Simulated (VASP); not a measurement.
# AlP: lattice, stiffness and zone-centre modes, part 2 of 2

What lattice, stiffness and vibrations does AlP have at one level of theory? The starting structure is a computed structure from the Materials Project. All runs use LDA.

VASP 6.6.1.

So far. Step 3 (Elastic constants): The elastic tensor has C11 = 132.6, C12 = 69.0, C44 = 61.8 GPa; its Hill averages are a bulk modulus of 90.2 and a shear modulus of 47.3 GPa. Step 4 (Modes of the relaxed cell): The zone-centre modes at 20.069 Å³ an atom are T2 440.3 cm⁻¹.

## 5. Modes at 0.97 of that volume

Level of this step: LDA; plane waves and PAW (P, Al) (VASP).

Shape and positions were first relaxed at this volume, in a run that isn't shown.

Contents of INCAR:

```
SYSTEM = AlP
PREC = Accurate
ENCUT = 500
EDIFF = 1E-08
NELM = 100
ISMEAR = 0
SIGMA = 0.03
LREAL = .FALSE.
ALGO = Normal
GGA = CA
NBANDS = 10
LORBIT = 11
LWAVE = .FALSE.
LCHARG = .FALSE.
KPAR = 4
IBRION = 8
LEPSILON = .TRUE.
LPEAD = .TRUE.
ISIF = 2
```

Contents of POSCAR:

```
AlP
1.0
    0.0000000000      2.6900778399      2.6900778399
    2.6900778399      0.0000000000      2.6900778399
    2.6900778399      2.6900778399      0.0000000000
P Al
1 1
Direct
    0.2500000000      0.2500000000      0.2500000000
    0.0000000000      0.0000000000      0.0000000000
```

Contents of KPOINTS:

```
Automatic mesh
0
Gamma
14 14 14
0 0 0
```

PAW data sets: P and Al (LDA family, release 64).

The run is started by

```
$ mpirun -np 4 vasp_std
```

Log:

```text
[... set-up lines as in an earlier step ...]
 entering main loop
       N       E                     dE             d eps       ncg     rms          rms(c)
DAV:   1     0.989353785737E+01    0.98935E+01   -0.31190E+03  2096   0.596E+02
DAV:   2    -0.110672726951E+02   -0.20961E+02   -0.19954E+02  2818   0.895E+01
DAV:   3    -0.118484266321E+02   -0.78115E+00   -0.77992E+00  2576   0.176E+01
DAV:   4    -0.118544407240E+02   -0.60141E-02   -0.60135E-02  2586   0.189E+00
[...]
DAV:  11    -0.114026128400E+02   -0.21693E-05   -0.54022E-06  2448   0.132E-02    0.155E-02
DAV:  12    -0.114026125379E+02    0.30216E-06   -0.18069E-06  2258   0.582E-03    0.217E-03
DAV:  13    -0.114026125312E+02    0.66898E-08   -0.58664E-08  2378   0.146E-03
   1 F= -.11402613E+02 E0= -.11402613E+02  d E =-.114506E-22
 Linear response reoptimize wavefunctions to high precision
DAV:   1    -0.114026125300E+02    0.11755E-08   -0.36332E-09  2322   0.325E-04
DAV:   2    -0.114026125300E+02   -0.24556E-10   -0.37814E-11  1182   0.459E-05
 Linear response to external field (no local field effect), progress :
[...]
RMM:  12    -0.498600577563E-01    0.42478E-08    0.27562E-08 10344   0.206E-06    0.562E-07
 first order change of Fermi-energy   0.16440E-03
 force on displaced ion       1 direction 1 : -11.068  -0.000  -0.000
 Born effective charge ion    1 direction 1 :  -2.195   0.000   0.000
 Linear response progress:
  Degree of freedom:   2/  2
       N       E                     dE             d eps       ncg     rms          rms(c)
RMM:   1    -0.719045878639E-02   -0.71905E-02   -0.11562E-03 20435   0.576E-01
RMM:   2    -0.599934774828E-02    0.11911E-02   -0.42993E-04 13338   0.134E-01    0.708E-02
RMM:   3    -0.593847178325E-02    0.60876E-04   -0.21683E-05 14076   0.304E-02    0.414E-02
RMM:   4    -0.594415195918E-02   -0.56802E-05   -0.13006E-05 13658   0.280E-02    0.664E-03
[...]
RMM:   8    -0.593386873030E-02   -0.42276E-07   -0.12708E-08 14680   0.724E-05    0.287E-05
RMM:   9    -0.593384840054E-02    0.20330E-07    0.16265E-08 15081   0.211E-05    0.282E-06
RMM:  10    -0.593384643535E-02    0.19652E-08   -0.13063E-09 15056   0.383E-06    0.134E-06
 first order change of Fermi-energy   0.13052E-04
 force on displaced ion       2 direction 1 : -11.067   0.000   0.000
 Born effective charge ion    2 direction 1 :   2.194   0.000   0.000
 Born effective charges drift removed
 Linear response finished
```

Run time: 2.8 min. Hardware: 4 MPI ranks of Intel Xeon 6975P-C (Granite Rapids), shared host; peak memory 2.4 GiB; 8.9 min of CPU time.

Parts of OUTCAR (step 5):

```text
  Total        0.7073791      0.7073791      0.7073791      0.0000000      0.0000000      0.0000000
  in kB       29.1097382     29.1097382     29.1097382      0.0000000      0.0000000      0.0000000
  external PRESSURE =      29.1097382 kB  Pullay stress =       0.0000000 kB

 POSITION                                       TOTAL-FORCE (eV/Angst)
 -----------------------------------------------------------------------------------
      1.34504      1.34504      1.34504         0.000000      0.000000      0.000000
      0.00000      0.00000      0.00000        -0.000000     -0.000000     -0.000000
 -----------------------------------------------------------------------------------
    total drift:                                0.000000      0.000000      0.000000

 MACROSCOPIC STATIC DIELECTRIC TENSOR (including local field effects in DFT)
 ------------------------------------------------------
           8.307724    -0.000000    -0.000000
          -0.000000     8.307724    -0.000000
          -0.000000     0.000000     8.307724
 ------------------------------------------------------

 MACROSCOPIC STATIC DIELECTRIC TENSOR IONIC CONTRIBUTION
 ------------------------------------------------------
           2.021048    -0.000000    -0.000000
          -0.000000     2.021048    -0.000000
          -0.000000    -0.000000     2.021048
 ------------------------------------------------------

[... 1 part as in an earlier step ...]

[... 1 further part left out ...]
```

The zone-centre modes at 19.467 Å³ an atom are T2 456.8 cm⁻¹.

## 6. Modes at 1.03 of that volume

Shape and positions were first relaxed at this volume, in a run that isn't shown.

INCAR is that of step 5.

Contents of POSCAR:

```
AlP
1.0
    0.0000000000      2.7444374925      2.7444374925
    2.7444374925      0.0000000000      2.7444374925
    2.7444374925      2.7444374925      0.0000000000
P Al
1 1
Direct
    0.2500000000      0.2500000000      0.2500000000
    0.0000000000      0.0000000000      0.0000000000
```

KPOINTS is that of step 5.

The run is started by

```
$ mpirun -np 4 vasp_std
```

Log:

```text
[... set-up lines as in an earlier step ...]
 entering main loop
       N       E                     dE             d eps       ncg     rms          rms(c)
DAV:   1     0.964122910864E+01    0.96412E+01   -0.29938E+03  2096   0.584E+02
DAV:   2    -0.110367207293E+02   -0.20678E+02   -0.19787E+02  2770   0.901E+01
DAV:   3    -0.118201411593E+02   -0.78342E+00   -0.78130E+00  2550   0.176E+01
DAV:   4    -0.118270333229E+02   -0.68922E-02   -0.68914E-02  2614   0.192E+00
[...]
DAV:  11    -0.114038301521E+02   -0.19982E-05   -0.39540E-06  2498   0.116E-02    0.105E-02
DAV:  12    -0.114038299932E+02    0.15896E-06   -0.11940E-06  2308   0.474E-03    0.225E-03
DAV:  13    -0.114038299839E+02    0.92946E-08   -0.54259E-08  2318   0.128E-03
   1 F= -.11403830E+02 E0= -.11403830E+02  d E =-.608874E-19
 Linear response reoptimize wavefunctions to high precision
DAV:   1    -0.114038299830E+02    0.87994E-09   -0.41078E-09  2432   0.340E-04
DAV:   2    -0.114038299830E+02    0.59117E-11   -0.38488E-11  1184   0.474E-05
 Linear response to external field (no local field effect), progress :
[...]
force on displaced ion       1 direction 1 :  -9.576   0.000   0.000
 Born effective charge ion    1 direction 1 :  -2.233   0.000   0.000
 Linear response progress:
  Degree of freedom:   2/  2
       N       E                     dE             d eps       ncg     rms          rms(c)
RMM:   1    -0.707589455183E-02   -0.70759E-02   -0.73588E-04 20477   0.567E-01
RMM:   2    -0.587917867725E-02    0.11967E-02   -0.44351E-04 13329   0.136E-01    0.663E-02
RMM:   3    -0.581305568059E-02    0.66123E-04   -0.17675E-05 14095   0.284E-02    0.392E-02
RMM:   4    -0.579751627622E-02    0.15539E-04   -0.10149E-05 13692   0.257E-02    0.562E-03
RMM:   5    -0.578806962631E-02    0.94466E-05   -0.23740E-06 14331   0.604E-03    0.865E-04
RMM:   6    -0.578598129355E-02    0.20883E-05    0.14424E-07 14558   0.104E-03    0.405E-04
RMM:   7    -0.578452022450E-02    0.14611E-05    0.34966E-07 14496   0.373E-04    0.731E-05
RMM:   8    -0.578454214631E-02   -0.21922E-07   -0.22619E-08 14704   0.740E-05    0.303E-05
RMM:   9    -0.578454211768E-02    0.28631E-10    0.16461E-08 14877   0.249E-05    0.293E-06
 first order change of Fermi-energy   0.10103E-04
 force on displaced ion       2 direction 1 :  -9.567  -0.000  -0.000
 Born effective charge ion    2 direction 1 :   2.232   0.000   0.000
 Born effective charges drift removed
 Linear response finished
```

Wall time 2.2 min (4 MPI ranks); peak memory 2.5 GiB.

From OUTCAR (step 6):

```text
  Total       -0.6496692     -0.6496692     -0.6496692      0.0000000      0.0000000      0.0000000
  in kB      -25.1775139    -25.1775139    -25.1775139      0.0000000      0.0000000      0.0000000
  external PRESSURE =     -25.1775139 kB  Pullay stress =       0.0000000 kB

 POSITION                                       TOTAL-FORCE (eV/Angst)
 -----------------------------------------------------------------------------------
      1.37222      1.37222      1.37222         0.000000      0.000000      0.000000
      0.00000      0.00000      0.00000        -0.000000     -0.000000     -0.000000
 -----------------------------------------------------------------------------------
    total drift:                               -0.000000     -0.000000      0.000000

 MACROSCOPIC STATIC DIELECTRIC TENSOR (including local field effects in DFT)
 ------------------------------------------------------
           8.389453    -0.000000     0.000000
           0.000000     8.389453    -0.000000
           0.000000     0.000000     8.389453
 ------------------------------------------------------

 MACROSCOPIC STATIC DIELECTRIC TENSOR IONIC CONTRIBUTION
 ------------------------------------------------------
           2.276297    -0.000000    -0.000000
          -0.000000     2.276297    -0.000000
          -0.000000    -0.000000     2.276297
 ------------------------------------------------------

[... 1 part as in an earlier step ...]

[... 1 further part left out ...]
```

The zone-centre modes at 20.671 Å³ an atom are T2 424.8 cm⁻¹.

## 7. All runs side by side

```csv
run,volume (Å³/atom),T2,core minutes
relaxation,20.069,-,0.16
elastic constants,20.069,-,5.67
modes of the relaxed cell,20.069,440.3,8.4
modes at 0.97 of that volume,19.467,456.8,11.1
modes at 1.03 of that volume,20.671,424.8,8.87
```

Modes are in cm⁻¹, degenerate ones as one, matched by symmetry and order. A number in brackets counts the listed modes of one symmetry from the lowest. The symmetry labels come from an automatic analysis and can be wrong where levels nearly coincide. Core minutes are wall time times ranks of the run shown, on a shared host.

## 8. Outcome

| Property | Result |
| --- | --- |
| relaxed volume | 20.07 Å³/atom |
| bulk modulus from two volumes | 90.3 GPa |
| Hill shear modulus | 47.3 GPa |
| mode T2 | 440.3 cm⁻¹ |
| Grüneisen parameter of T2 | 1.21 |

What this shows: At the LDA level AlP relaxes to 20.07 Å³ an atom. The bulk modulus is 90.3 GPa from the pressures at two volumes and 90.2 GPa as the Hill average of the elastic tensor, so the two routes agree. The mode Grüneisen parameters, from the cells at 0.97 and 1.03 of the volume, come to 1.21 (T2). The dielectric constants and Born charges in the logs aren't compared here; at a small gap they can be far off, and in a run without a gap they mean nothing. The frequencies are harmonic, and the splitting of polar modes by their long-range field is left out. All values are for a static lattice. Further runs on this material are not shown.

[Lines on the potential files, build, host, timing and source positions are cut from VASP's logs without a mark.]

[Logs are printed without paths, hosts, clocks, repeated set-up lines and the standing remarks that a program may print on its own settings, such as how far it seeks lower states.]

[Hosts, paths, dates, database ids (printed as entryN), source tags and the programs' standing remarks are cut or masked in the printed files.]
